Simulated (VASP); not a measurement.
A run of VASP 6.6.1 is set up as follows.

INCAR

```
SYSTEM = MgCd3Se4
ALGO = Normal
EDIFF = 1E-6
ENCUT = 600
GGA = PE
GGA_COMPAT = .False.
ISIF = 2
ISMEAR = 0
LASPH = .True.
LCHARG = .True.
LELF = .True.
LREAL = .False.
LVHAR = .True.
LWAVE = .False.
NBANDS = 41
NELM = 120
PREC = Accurate
SIGMA = 0.15
```

KPOINTS

```
k-points
0
Gamma
  3 3 1
  0 0 0
```

POSCAR

```
MgCd3Se4
1.0
    4.3669797554      0.0000000000      0.0000000000
    0.0000000000      4.3669797554      0.0000000000
    0.0000000000      0.0000000000     12.1744456334
Mg Cd Se
1 3 4
Direct
    0.5000000000      0.5000000000      0.0000000000
    0.0000000000      0.0000000000      0.7537935895
    0.5000000000      0.5000000000      0.5000000000
    0.0000000000      0.0000000000      0.2462064105
    0.0000000000      0.5000000000      0.3731628611
    0.5000000000      0.0000000000      0.1175977417
    0.0000000000      0.5000000000      0.8824022583
    0.5000000000      0.0000000000      0.6268371389
```

Potentials or basis: VASP PAW PBE potentials, release 64 (Mg, Cd, Se).

The run is started by

```console
$ cat potpaw_PBE.64/Mg/POTCAR potpaw_PBE.64/Cd/POTCAR potpaw_PBE.64/Se/POTCAR > POTCAR
$ mpirun -np 1 vasp_std > vasp.out
```

Q: Estimate the band gap on the k mesh.

A: 0.91 eV.

Q: Estimate the pressure.

A: 0.3 GPa.

Stress tensor (GPa, compression positive):
```
0.44 0.00 0.00
0.00 0.44 0.00
0.00 0.00 0.03
```

Caveat: the k points lie up to 0.52 Å⁻¹ apart, so energies, pressures and gaps hold an error of the mesh.

Time and hardware: the PBE single point behind this (8 atoms in its input) took 27 s of wall time on one MPI rank of Intel Xeon 6975P-C (Granite Rapids). The host was shared with other jobs.
